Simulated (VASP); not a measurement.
# Ta2O5 (Pmmm) in VASP: a series of runs

Ta2O5 is run at these levels: PBEsol; tasks: single point.

Program: VASP 6.6.1. These are calculated values, not measurements. Logs are shortened: lines on timing, memory, paths and dates and some standing lists are left out, and cuts for length are marked.

## (1) The cell of the first run

Symmetry: Pmmm, No. 47, orthorhombic system. The conventional cell has a = 3.670 Å, b = 3.859 Å, c = 6.433 Å, α = 90.00°, β = 90.00°, γ = 90.00°. Ta (site symmetry mmm) has 6 O at 1.93 to 2.17 Å within 2.6 Å. Ta (site symmetry mmm) has 6 O at 1.83 to 2.06 Å within 2.4 Å. Within 2.6 Å of O (site symmetry mmm) lie 2 Ta at 1.93 Å. O (site symmetry mm2) has 3 Ta at 2.06 to 2.17 Å and 9 O at 2.31 to 2.90 Å within 3.0 Å. Within 2.7 Å of O (site symmetry mmm) lie 2 Ta at 1.93 Å and 4 O at 2.66 Å. O (site symmetry mmm) has 2 Ta at 1.83 Å within 2.4 Å.

## (2) Single point, PBEsol

INCAR

```
  PREC = Accurate
  ENCUT = 520
  EDIFF = 1E-6
  ISMEAR = 0
  SIGMA = 0.01
  LREAL = False
  LASPH = True
  NELM = 100
  ALGO = Normal
  ISIF = 2
  LWAVE = False
  LCHARG = False
  GGA = PS
  NBANDS = 35
```

KPOINTS

```
regular mesh
0
Gamma
  10 10 6
```

POSCAR

```
Ta2O5
1.0
    3.6699850995      0.0000000000      0.0000000000
    0.0000000000      3.8590866788      0.0000000000
    0.0000000000      0.0000000000      6.4334824007
Ta O
2 5
Direct
    0.5000000000      0.0000000000      0.5000000000
    0.0000000000      0.0000000000      0.0000000000
    0.5000000000      0.5000000000      0.5000000000
    0.0000000000      0.0000000000      0.6792500371
    0.0000000000      0.5000000000      0.0000000000
    0.5000000000      0.0000000000      0.0000000000
    0.0000000000      0.0000000000      0.3207499629
```

Potentials or basis: VASP PAW PBE potentials, release 64 (Ta_pv, O).

On the command line:

```sh
cat potpaw_PBE.64/Ta_pv/POTCAR potpaw_PBE.64/O/POTCAR > POTCAR
mpirun -np 1 vasp_std > vasp.out
```

OUTCAR:

```text
PREC = Accurate
   ENCUT = 520
   EDIFF = 1E-6
   ISMEAR = 0
   LREAL = False
   LASPH = True
   NELM = 100
   ISIF = 2
   GGA = PS

 ion  position               nearest neighbor table
   1  0.500  0.000  0.500-   3 1.93   3 1.93   7 2.17   4 2.17   4 2.17   7 2.17
   2  0.000  0.000  0.000-   6 1.83   6 1.83   5 1.93   5 1.93   4 2.06   7 2.06
   3  0.500  0.500  0.500-   1 1.93   1 1.93
   4  0.000  0.000  0.679-   2 2.06   1 2.17   1 2.17
   5  0.000  0.500  0.000-   2 1.93   2 1.93
   6  0.500  0.000  0.000-   2 1.83   2 1.83
   7  0.000  0.000  0.321-   2 2.06   1 2.17   1 2.17

  LATTYP: Found a simple orthorhombic cell.
 ALAT       =     3.6699850995
 B/A-ratio  =     1.0515265251
 C/A-ratio  =     1.7529995971

  Lattice vectors:

 A1 = (   3.6699850995,   0.0000000000,   0.0000000000)
 A2 = (   0.0000000000,   3.8590866788,   0.0000000000)
 A3 = (   0.0000000000,   0.0000000000,   6.4334824007)

Analysis of symmetry for initial positions (statically):
=====================================================================
 Subroutine PRICEL returns:
 Original cell was already a primitive cell.

 Routine SETGRP: Setting up the symmetry group for a
 simple orthorhombic supercell.

 Subroutine GETGRP returns: Found  8 space group operations
 (whereof  8 operations were pure point group operations)
 out of a pool of  8 trial point group operations.

The static configuration has the point symmetry D_2h.

Analysis of symmetry for dynamics (positions and initial velocities):
=====================================================================
 Subroutine PRICEL returns:
 Original cell was already a primitive cell.

 Routine SETGRP: Setting up the symmetry group for a
 simple orthorhombic supercell.

 Subroutine GETGRP returns: Found  8 space group operations
 (whereof  8 operations were pure point group operations)
 out of a pool of  8 trial point group operations.

The dynamic configuration has the point symmetry D_2h.

 Subroutine INISYM returns: Found  8 space group operations
 (whereof  8 operations are pure point group operations),
 and found     1 'primitive' translations

----------------------------------------------------------------------------------------

                                     Primitive cell

  volume of cell :      91.1161

  direct lattice vectors                    reciprocal lattice vectors
     3.669985099  0.000000000  0.000000000     0.272480670  0.000000000  0.000000000
     0.000000000  3.859086679  0.000000000     0.000000000  0.259128670  0.000000000
     0.000000000  0.000000000  6.433482401     0.000000000  0.000000000  0.155436813

  length of vectors
     3.669985099  3.859086679  6.433482401     0.272480670  0.259128670  0.155436813

  position of ions in fractional coordinates (direct lattice)
     0.500000000  0.000000000  0.500000000
     0.000000000  0.000000000  0.000000000
     0.500000000  0.500000000  0.500000000
     0.000000000  0.000000000  0.679250037
     0.000000000  0.500000000  0.000000000
     0.500000000  0.000000000  0.000000000
     0.000000000  0.000000000  0.320749963

  ion indices of the primitive-cell ions
   primitive index   ion index
                 1           1
                 2           2
                 3           3
                 4           4
                 5           5
                 6           6
                 7           7

----------------------------------------------------------------------------------------

 KPOINTS: regular mesh

Automatic generation of k-mesh.
 Grid dimensions read from file:
 generate k-points for:   10   10    6

 Generating k-lattice:

  Cartesian coordinates                     Fractional coordinates (reciprocal lattice)
     0.027248067  0.000000000  0.000000000     0.100000000  0.000000000  0.000000000
     0.000000000  0.025912867  0.000000000     0.000000000  0.100000000  0.000000000
     0.000000000  0.000000000  0.025906135     0.000000000  0.000000000  0.166666667

  Length of vectors
     0.027248067  0.025912867  0.025906135

  Shift w.r.t. Gamma in fractional coordinates (k-lattice)
     0.000000000  0.000000000  0.000000000

 Subroutine IBZKPT returns following result:
 ===========================================

 Found    144 irreducible k-points:

 Following reciprocal coordinates:
            Coordinates               Weight
  0.000000  0.000000  0.000000      1.000000
  0.100000  0.000000  0.000000      2.000000
  0.200000  0.000000  0.000000      2.000000
  0.300000  0.000000  0.000000      2.000000
  0.400000  0.000000  0.000000      2.000000
  0.500000  0.000000  0.000000      1.000000
[... 16 lines left out ...]
  0.400000  0.300000  0.000000      4.000000
  0.500000  0.300000  0.000000      2.000000
 [... further k-points ...]
   k-points           NKPTS =    144   k-points in BZ     NKDIM =    144   number of bands    NBANDS=     35
   number of dos      NEDOS =    301   number of ions     NIONS =      7
   total plane-waves  NPLWV =  40320
   dimension x,y,z NGX =    28 NGY =   30 NGZ =   48
   dimension x,y,z NGXF=    56 NGYF=   60 NGZF=   96
   ions per type =               2   5
   NGX,Y,Z   is equivalent  to a cutoff of  12.68, 12.92, 12.40 a.u.
   NGXF,Y,Z  is equivalent  to a cutoff of  25.37, 25.85, 24.81 a.u.
 SYSTEM =  unknown system
   PREC   = accura    normal or accurate (medium, high low for compatibility)
   ISTART =      0    job   : 0-new  1-cont  2-samecut
   ICHARG =      2    charge: 1-file 2-atom 10-const
   ISPIN  =      1    spin polarized calculation?
   LNONCOLLINEAR =      F non collinear calculations
   LSORBIT =      F    spin-orbit coupling
   LASPH  =      T    aspherical Exc in radial PAW
   ENCUT  =  520.0 eV  38.22 Ry    6.18 a.u.   6.82  7.18 11.96*2*pi/ulx,y,z
   NELM   =    100;   NELMIN=  2; NELMDL= -5     # of ELM steps
   EDIFF  = 0.1E-05   stopping-criterion for ELM
   LREAL  =      F    real-space projection
   EDIFFG = 0.1E-04   stopping-criterion for IOM
   NSW    =      0    number of steps for IOM
   IBRION =     -1    ionic relax: 0-MD 1-quasi-New 2-CG
   NFREE  =      0    steps in history (QN), initial steepest desc. (CG)
   ISIF   =      2    stress and relaxation
   ISYM   =      2    0-nonsym 1-usesym 2-fastsym
   POTIM  = 0.5000    time-step for ionic-motion
   TEBEG  =    0.0;   TEEND  =   0.0 temperature during run
   PSTRESS=    0.0 pullay stress
   NELECT =      52.0000    total number of electrons
   NUPDOWN=      -1.0000    fix difference up-down
   EMIN   =  10.00;   EMAX   =-10.00  energy-range for DOS
   EFERMI =   0.00;   METHOD = LEGACY
   ISMEAR =     0;   SIGMA  =   0.01  broadening in eV -4-tet -1-fermi 0-gaus
   EFERMI_NEDOS =   21; number of points for ismear=-14 and -15
   IALGO  =     38    algorithm
   IMIX   =      4    mixing-type and parameters
     AMIX     =   0.40;   BMIX     =  1.00
     AMIX_MAG =   1.60;   BMIX_MAG =  1.00
  volume/ion in A,a.u.               =      13.02        87.84
  Fermi-wavevector in a.u.,A,eV,Ry     =   1.357931  2.566117 25.088816  1.843976
  Thomas-Fermi vector in A             =   2.484807
   LORBIT       =      0    0 simple, 1 ext, 2 COOP (PROOUT), +10 PAW based schemes
   GGA     = PS    functional components
   LHFCALC =     F    Hartree Fock is set to
   AEXX    =    0.0000 exact exchange contribution
   IVDW    =     0    specifies the selected vdW correction
   LEPSILON=     F    determine dielectric tensor
   LRPA    =     F    only Hartree local field effects (RPA)
 non-spin polarized calculation
 Gauss-broadening in eV      SIGMA  =   0.01
  energy-cutoff  :      520.00
  volume of cell :       91.12
 maximum number of plane-waves:      2486
 NGX is ok and might be reduce to    28
   NGX = 13   NGY = 15   NGZ = 23

 number of electron      52.0000004 magnetization

 Free energy of the ion-electron system (eV)
  ---------------------------------------------------
  ext. energy  EPLUGINS =         0.00000000
  ---------------------------------------------------
  free energy    TOTEN  =       -68.87608249 eV

  energy without entropy =      -68.87608249  energy(sigma->0) =      -68.87608249

 E-fermi :   2.4290     XC(G=0): -10.6689

 val. band max:        2.3000351324   @ k =   0.5000   0.5000   0.5000
 cond. band min:       2.5635834781   @ k =   0.5000   0.0000   0.0000
 fundamental gap:      0.2635483457
 Fermi energy:         2.4289801725

 k-point     1 :       0.0000    0.0000    0.0000
  band No.  band energies     occupation
      1     -34.3832      2.00000
      2     -34.0920      2.00000
      3     -33.9777      2.00000
      4     -32.1857      2.00000
      5     -32.0457      2.00000
      6     -31.8113      2.00000
[... 27 lines left out ...]
     34       8.3501      0.00000
     35       8.7554      0.00000

 k-point     2 :       0.1000    0.0000    0.0000
  band No.  band energies     occupation
      1     -34.3814      2.00000
      2     -34.0916      2.00000
      3     -33.9887      2.00000
      4     -32.2110      2.00000
      5     -32.0448      2.00000
      6     -31.8102      2.00000
[... 27 lines left out ...]
     34       8.3858      0.00000
     35       8.3949      0.00000

 k-point     3 :       0.2000    0.0000    0.0000
  band No.  band energies     occupation
      1     -34.3766      2.00000
      2     -34.0903      2.00000
      3     -34.0173      2.00000
      4     -32.2761      2.00000
      5     -32.0424      2.00000
      6     -31.8074      2.00000
[... 27 lines left out ...]
     34       7.6511      0.00000
     35       8.5577      0.00000

 k-point     4 :       0.3000    0.0000    0.0000
  band No.  band energies     occupation
      1     -34.3706      2.00000
      2     -34.0887      2.00000
      3     -34.0524      2.00000
      4     -32.3549      2.00000
      5     -32.0394      2.00000
      6     -31.8038      2.00000
[... 27 lines left out ...]
     34       7.8166      0.00000
     35       8.9445      0.00000

 k-point     5 :       0.4000    0.0000    0.0000
  band No.  band energies     occupation
      1     -34.3658      2.00000
      2     -34.0874      2.00000
      3     -34.0806      2.00000
      4     -32.4171      2.00000
      5     -32.0370      2.00000
      6     -31.8010      2.00000
[... 638 lines left out ...]
 k-point    22 :       0.3000    0.3000    0.0000
  band No.  band energies     occupation
      1     -34.3675      2.00000
      2     -34.1664      2.00000
      3     -34.0491      2.00000
      4     -32.3512      2.00000
      5     -32.0358      2.00000
      6     -31.8898      2.00000
[... 27 lines left out ...]
     34       8.8042      0.00000
     35      10.5799      0.00000

 k-point    23 :       0.4000    0.3000    0.0000
  band No.  band energies     occupation
      1     -34.3627      2.00000
      2     -34.1650      2.00000
      3     -34.0772      2.00000
      4     -32.4133      2.00000
      5     -32.0334      2.00000
      6     -31.8868      2.00000
[... 27 lines left out ...]
     34       9.5712      0.00000
     35      10.5434      0.00000

 k-point    24 :       0.5000    0.3000    0.0000
  band No.  band energies     occupation
      1     -34.3609      2.00000
      2     -34.1645      2.00000
      3     -34.0878      2.00000
      4     -32.4367      2.00000
      5     -32.0325      2.00000
      6     -31.8856      2.00000
[... 27 lines left out ...]
     34      10.0636      0.00000
     35      10.3627      0.00000

 [... further k-points ...]

------------------------ aborting loop because EDIFF is reached ----------------------------------------

  FORCE on cell =-STRESS in cart. coord.  units (eV):
  Direction    XX          YY          ZZ          XY          YZ          ZX
  --------------------------------------------------------------------------------------
  -------------------------------------------------------------------------------------
  Total        0.6794181      0.7111028      0.1481848      0.0000000      0.0000000      0.0000000
  in kB       11.9468322     12.5039724      2.6056701      0.0000000      0.0000000      0.0000000
  external PRESSURE =       9.0188249 kB  Pullay stress =       0.0000000 kB

 VOLUME and BASIS-vectors are now :
 -----------------------------------------------------------------------------
  energy-cutoff  :      520.00
  volume of cell :       91.12
      direct lattice vectors                 reciprocal lattice vectors
     3.669985099  0.000000000  0.000000000     0.272480670  0.000000000  0.000000000
     0.000000000  3.859086679  0.000000000     0.000000000  0.259128670  0.000000000
     0.000000000  0.000000000  6.433482401     0.000000000  0.000000000  0.155436813

 POSITION                                       TOTAL-FORCE (eV/Angst)
 -----------------------------------------------------------------------------------
      1.83499      0.00000      3.21674         0.000000      0.000000     -0.000000
      0.00000      0.00000      0.00000         0.000000      0.000000     -0.000000
      1.83499      1.92954      3.21674         0.000000      0.000000     -0.000000
      0.00000      0.00000      4.36994         0.000000     -0.000000     -0.006281
      0.00000      1.92954      0.00000         0.000000      0.000000     -0.000000
      1.83499      0.00000      0.00000         0.000000      0.000000     -0.000000
      0.00000      0.00000      2.06354         0.000000     -0.000000      0.006281
 -----------------------------------------------------------------------------------
    total drift:                                0.000000      0.000000      0.000000

  FREE ENERGIE OF THE ION-ELECTRON SYSTEM (eV)
  ---------------------------------------------------
  free  energy   TOTEN  =       -68.8760824938 eV

  energy  without entropy=      -68.8760824938  energy(sigma->0) =      -68.87608249
```

It took 3.7 min on 1 thread of AMD EPYC 9R45 (Zen 5), shared host; peak memory 0.42 GiB.

Results:

| Quantity | Value |
| --- | --- |
| Free energy | -68.8761 eV |
| Pressure | 0.9 GPa |
| Largest force | 0.006 eV/Å |
| Band gap on the k mesh | 0.26 eV (least direct gap 0.47 eV) |

Forces in eV/Å, atoms in the order of the input:
```
Ta   0.000  0.000  0.000
Ta   0.000  0.000  0.000
O    0.000  0.000  0.000
O    0.000  0.000 -0.006
O    0.000  0.000  0.000
O    0.000  0.000  0.000
O    0.000  0.000  0.006
```

Levels at points of the mesh, in eV from the valence-band top:
| k point | band 22 | band 23 | band 24 | band 25 | band 26 | band 27 | band 28 | band 29 | band 30 | band 31 |
| --- | --- | --- | --- | --- | --- | --- | --- | --- | --- | --- |
| (0.00, 0.00, 0.00) | -1.92 | -1.69 | -1.04 | -0.87 | -0.72 | 0.36 | 0.82 | 1.20 | 2.02 | 2.26 |
| (0.50, 0.00, 0.00) | -2.60 | -2.12 | -1.70 | -1.31 | -1.29 | 0.26 | 0.40 | 2.37 | 3.29 | 3.41 |
| (0.00, 0.50, 0.00) | -2.71 | -2.51 | -1.65 | -1.45 | -0.89 | 0.61 | 2.09 | 3.90 | 3.93 | 5.46 |
| (0.50, 0.50, 0.00) | -2.45 | -2.33 | -1.61 | -1.04 | 0.00 | 0.47 | 3.45 | 3.52 | 4.39 | 5.87 |
| (0.00, 0.00, 0.50) | -2.27 | -2.04 | -1.43 | -0.90 | -0.73 | 0.84 | 1.07 | 1.50 | 2.24 | 2.68 |
| (0.50, 0.00, 0.50) | -2.54 | -2.23 | -1.61 | -1.33 | -1.13 | 0.31 | 0.76 | 1.45 | 3.14 | 3.86 |
| (0.00, 0.50, 0.50) | -2.72 | -2.63 | -1.70 | -1.67 | -1.58 | 1.26 | 2.73 | 3.90 | 3.94 | 5.45 |
| (0.50, 0.50, 0.50) | -3.63 | -3.36 | -2.40 | -0.95 | 0.00 | 0.85 | 3.23 | 3.55 | 4.32 | 5.71 |

Caveat: the PAW data sets were made with another functional, which shifts forces and pressure a little; spin-orbit coupling is left out, which moves the levels of the heavy elements.

## (3) Single point, PBEsol

INCAR

```
SYSTEM = Ta2O5
PREC     = Accurate       ! precision mode
ENCUT    = 520            ! plane-wave cutoff, eV
EDIFF    = 1E-6           ! SCF threshold, eV
ISMEAR   = 0              ! smearing method
SIGMA    = 0.03           ! smearing width, eV
LREAL    = .False.        ! projectors in reciprocal space
LASPH    = .True.         ! aspherical terms in the spheres
NELM     = 60             ! most SCF steps
ALGO     = Normal         ! electronic algorithm
ISIF     = 2              ! what is computed and relaxed
LWAVE    = .False.        ! write WAVECAR
LCHARG   = .True.         ! write CHGCAR
GGA      = PS             ! functional
LELF     = .True.         ! ELF
LVHAR    = .True.       
NBANDS   = 35             ! bands
```

KPOINTS

```
regular mesh
0
Gamma
  10 10 6
  0 0 0
```

POSCAR is that of step 2.

Potentials or basis: VASP PAW PBE potentials, release 64 (Ta_pv, O).

On the command line:

```sh
cat potpaw_PBE.64/Ta_pv/POTCAR potpaw_PBE.64/O/POTCAR > POTCAR
mpirun -np 1 vasp_std > vasp.out
```

Run time: 3.7 min. Hardware: 1 thread of AMD EPYC 9R45 (Zen 5), shared host; peak memory 0.42 GiB.

The run converged. Its results:

- Free energy: -68.8761 eV
- Pressure: 0.9 GPa
- Largest force: 0.006 eV/Å
- Band gap on the k mesh: 0.26 eV (least direct gap 0.47 eV)

Forces on the atoms (eV/Å):
```
Ta   0.000  0.000  0.000
Ta   0.000  0.000  0.000
O    0.000  0.000  0.000
O    0.000  0.000 -0.006
O    0.000  0.000  0.000
O    0.000  0.000  0.000
O    0.000  0.000  0.006
```

Stress tensor (GPa, compression positive):
```
1.19 0.00 0.00
0.00 1.25 0.00
0.00 0.00 0.26
```

Levels at points of the mesh, in eV from the valence-band top:
| k point | band 23 | band 24 | band 25 | band 26 | band 27 | band 28 | band 29 | band 30 |
| --- | --- | --- | --- | --- | --- | --- | --- | --- |
| (0.00, 0.00, 0.00) | -1.69 | -1.04 | -0.87 | -0.72 | 0.36 | 0.82 | 1.20 | 2.02 |
| (0.50, 0.00, 0.00) | -2.12 | -1.70 | -1.31 | -1.29 | 0.26 | 0.40 | 2.37 | 3.29 |
| (0.00, 0.50, 0.00) | -2.51 | -1.65 | -1.45 | -0.89 | 0.61 | 2.09 | 3.90 | 3.93 |
| (0.50, 0.50, 0.00) | -2.33 | -1.61 | -1.04 | 0.00 | 0.47 | 3.45 | 3.52 | 4.39 |
| (0.00, 0.00, 0.50) | -2.04 | -1.43 | -0.90 | -0.73 | 0.84 | 1.07 | 1.50 | 2.24 |
| (0.50, 0.00, 0.50) | -2.23 | -1.61 | -1.33 | -1.13 | 0.31 | 0.76 | 1.45 | 3.14 |
| (0.00, 0.50, 0.50) | -2.63 | -1.70 | -1.67 | -1.58 | 1.26 | 2.73 | 3.90 | 3.94 |
| (0.50, 0.50, 0.50) | -3.36 | -2.40 | -0.95 | 0.00 | 0.85 | 3.23 | 3.55 | 4.32 |

Caveat: the PAW data sets were made with another functional, which shifts forces and pressure a little; spin-orbit coupling is left out, which moves the levels of the heavy elements. A k mesh can miss the band edges.
